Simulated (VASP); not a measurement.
# MgO: relaxation of the cell

MgO, Fm-3m (no. 225), 2 atoms in the cell. PBEsol; PAW potentials Mg, O (PBE set).

## Input

INCAR.step1:
```
SYSTEM = MgO
PREC = Accurate ; ENCUT = 720
EDIFF = 1E-8 ; ISMEAR = 0
SIGMA = 0.02 ; LREAL = .FALSE.
LASPH = .TRUE. ; ALGO = Normal
NELM = 120 ; LWAVE = .FALSE.
LCHARG = .FALSE. ; GGA = PS
IBRION = 2 ; ISIF = 3
NSW = 60 ; EDIFFG = -0.005
KPAR = 8
```

INCAR.step2, as INCAR.step1 but for:
```
- IBRION = 2
- EDIFFG = -0.005
+ IBRION = 1
+ EDIFFG = -0.001
```

KPOINTS:
```
k-points
0
Gamma
  12 12 12
```

POSCAR.step1:
```
MgO
1.0
    0.0000000000      2.0970013927      2.0970013927
    2.0970013927      0.0000000000      2.0970013927
    2.0970013927      2.0970013927      0.0000000000
Mg O
1 1
Direct
    0.0000000000      0.0000000000      0.0000000000
    0.5000000000      0.5000000000      0.5000000000
```

Commands (each step's output is kept before the next begins):
```
cat potpaw_PBE.64/Mg/POTCAR potpaw_PBE.64/O/POTCAR > POTCAR
cp INCAR.step1 INCAR
cp POSCAR.step1 POSCAR
mpirun -np 8 vasp_std > vasp.out
cp CONTCAR POSCAR
cp INCAR.step2 INCAR
mpirun -np 8 vasp_std > vasp.out
```

## Result

- Volume (A^3): 18.625
- Pressure left (GPa): 0.01
- Ionic steps: 4
- SCF steps in all: 40

Ionic steps:

| Step | Energy (eV) | Volume (A^3/atom) | Pressure (GPa) | SCF steps |
|---|---|---|---|---|
| 1 | -12.51730 | 9.2214 | 1.63 | 13 |
| 2 | -12.51809 | 9.3474 | -0.60 | 7 |
| 3 | -12.51822 | 9.3126 | 0.00 | 7 |
| 4 | -12.51861 | 9.3126 | 0.01 | 13 |

The volume after each pass is 9.3126, 9.3126 A^3/atom.

VASP 6.6.1 took 10 s on 8 cores (Intel Xeon 6975P-C (Granite Rapids)), a shared host.
